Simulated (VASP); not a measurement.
# CuI: convergence, G0W0 on PBE

CuI, F-43m (no. 216), 2 atoms in the cell. PBE, GW; PAW potentials I_GW, Cu_GW (PBE set). VASP 6.6.1.

Wanted: quasiparticle gap at the zone centre within 0.03 eV; correction of the gap between the band edges on the mesh within 0.03 eV.

GW scheme: G0W0; Iterations: 1.

Correction of the gap between the band edges on the mesh: the quasiparticle gap less the starting one, each between the band edges on the mesh, wherever they lie.

POSCAR:
```
CuI
1.0
    0.0000000000      3.0315000000      3.0315000000
    3.0315000000      0.0000000000      3.0315000000
    3.0315000000      3.0315000000      0.0000000000
I Cu
1 1
Direct
    0.0000000000      0.0000000000      0.0000000000
    0.7500000000      0.7500000000      0.7500000000
```

The series start from Grid for exchange (PRECFOCK): Normal; Response cutoff (eV): 100; Band count (at most all that the basis holds): filled + 1.5 x plane waves under ENCUTGW; Orbital cutoff (eV): 300; k mesh: 3 3 3; Frequency points: 96; Groups of k points: 1. Each series keeps the choices made before it, and each single choice may use up half of a tolerance. Times cover all steps of a run.

## Grid for exchange (PRECFOCK)

| Grid for exchange (PRECFOCK) | Quasiparticle gap at the zone centre (eV) | Correction of the gap between the band edges on the mesh (eV) | Time (s) |
|---|---|---|---|
| Normal | 2.428 | 1.147 | 25 |
| Fast | 2.357 | 1.075 | 14 |
| Low | 2.357 | 1.075 | 13 |

Chosen: Normal; no other choice that stays within half of the tolerance saves 30 % of the time.

## Response cutoff (eV)

| Response cutoff (eV) | Quasiparticle gap at the zone centre (eV) | Correction of the gap between the band edges on the mesh (eV) | Time (s) |
|---|---|---|---|
| 50 | 2.801 | 1.519 | 13 |
| 100 | 2.428 | 1.147 | 25 |
| 150 | 2.337 | 1.056 | 34 |
| 200 (reference) | 2.306 | 1.024 | 49 |

Chosen: 200; the next looser run is off by more than half of the tolerance, so convergence isn't shown beyond this value.

## Band count (at most all that the basis holds)

| Band count (at most all that the basis holds) | Quasiparticle gap at the zone centre (eV) | Correction of the gap between the band edges on the mesh (eV) | Time (s) |
|---|---|---|---|
| filled + 0.15 x plane waves under ENCUTGW | 2.315 | 1.033 | 16 |
| filled + 0.4 x plane waves under ENCUTGW | 2.287 | 1.005 | 22 |
| filled + 0.8 x plane waves under ENCUTGW | 2.284 | 1.003 | 32 |
| filled + 1.5 x plane waves under ENCUTGW | 2.306 | 1.024 | 49 |
| filled + 2.0 x plane waves under ENCUTGW (reference) | 2.307 | 1.026 | 55 |

Chosen: filled + 1.5 x plane waves under ENCUTGW, the loosest value from which every tighter one stays within half of the tolerance.

## Orbital cutoff (eV)

| Orbital cutoff (eV) | Quasiparticle gap at the zone centre (eV) | Correction of the gap between the band edges on the mesh (eV) | Time (s) |
|---|---|---|---|
| 250 | 3.048 | 1.081 | 39 |
| 300 | 2.306 | 1.024 | 49 |
| 450 (reference) | 2.032 | 0.922 | 63 |

Chosen: 450; the next looser run is off by more than half of the tolerance, so convergence isn't shown beyond this value.

## k mesh

| k mesh | Quasiparticle gap at the zone centre (eV) | Correction of the gap between the band edges on the mesh (eV) | Time (s) |
|---|---|---|---|
| 2 2 2 | 1.855 | 0.690 | 26 |
| 3 3 3 | 2.032 | 0.922 | 63 |
| 4 4 4 (reference) | 2.111 | 1.003 | 254 |

Chosen: 4 4 4; the next looser run is off by more than half of the tolerance, so convergence isn't shown beyond this value.

## Frequency points

| Frequency points | Quasiparticle gap at the zone centre (eV) | Correction of the gap between the band edges on the mesh (eV) | Time (s) |
|---|---|---|---|
| 8 | 2.406 | 1.298 | 395 |
| 16 | 2.334 | 1.226 | 705 |
| 32 | 2.276 | 1.167 | 228 |
| 64 | 2.163 | 1.054 | 243 |
| 96 | 2.111 | 1.003 | 254 |
| 144 (reference) | 2.075 | 0.967 | 252 |

Chosen: 144; the next looser run is off by more than half of the tolerance, so convergence isn't shown beyond this value.

## Groups of k points

| Groups of k points | Quasiparticle gap at the zone centre (eV) | Correction of the gap between the band edges on the mesh (eV) | Time (s) |
|---|---|---|---|
| 1 | 2.075 | 0.967 | 252 |
| 4 | 2.075 | 0.967 | 209 |

Chosen: 1.

A joint check of all choices isn't shown.

## The input

INCAR.step1:
```
SYSTEM = CuI
ALGO = Normal ; EDIFF = 1E-8
ENCUT = 450 ; GGA = PE
ISMEAR = 0 ; LASPH = .TRUE.
LCHARG = .FALSE. ; LREAL = .FALSE.
LWAVE = .TRUE. ; NELM = 150
PREC = Accurate ; SIGMA = 0.05
```

INCAR.step2, as INCAR.step1 but for:
```
- ALGO = Normal
- NELM = 150
+ ALGO = Exact
+ ISTART = 1
+ LOPTICS = .TRUE.
+ NBANDS = 544
+ NELM = 1
```

INCAR.step3:
```
SYSTEM = CuI
ALGO = EVGW0 ; ENCUT = 450
ENCUTGW = 200 ; GGA = PE
ISMEAR = 0 ; ISTART = 1
LASPH = .TRUE. ; LCHARG = .FALSE.
LREAL = .FALSE. ; LWAVE = .FALSE.
NBANDS = 544 ; NBANDSGW = 13
NELMGW = 1 ; NOMEGA = 144
OMEGAMAX = 30 ; PREC = Accurate
PRECFOCK = Normal ; SIGMA = 0.05
```

KPOINTS:
```
Automatic mesh
0
Gamma
  4 4 4
  0 0 0
```

Commands (each step's output is kept before the next begins):
```
cat potpaw_PBE.64/I_GW/POTCAR potpaw_PBE.64/Cu_GW/POTCAR > POTCAR
cp INCAR.step1 INCAR
mpirun -np 4 vasp_std > vasp.out
cp INCAR.step2 INCAR
mpirun -np 4 vasp_std > vasp.out
cp INCAR.step3 INCAR
mpirun -np 4 vasp_std > vasp.out
```

Limits: spin-orbit coupling is left out, which can change the gap by several tenths of an eV or more with I.

The chosen input took VASP 6.6.1 252 s on 4 cores (Intel Xeon 6975P-C (Granite Rapids)), a shared host.
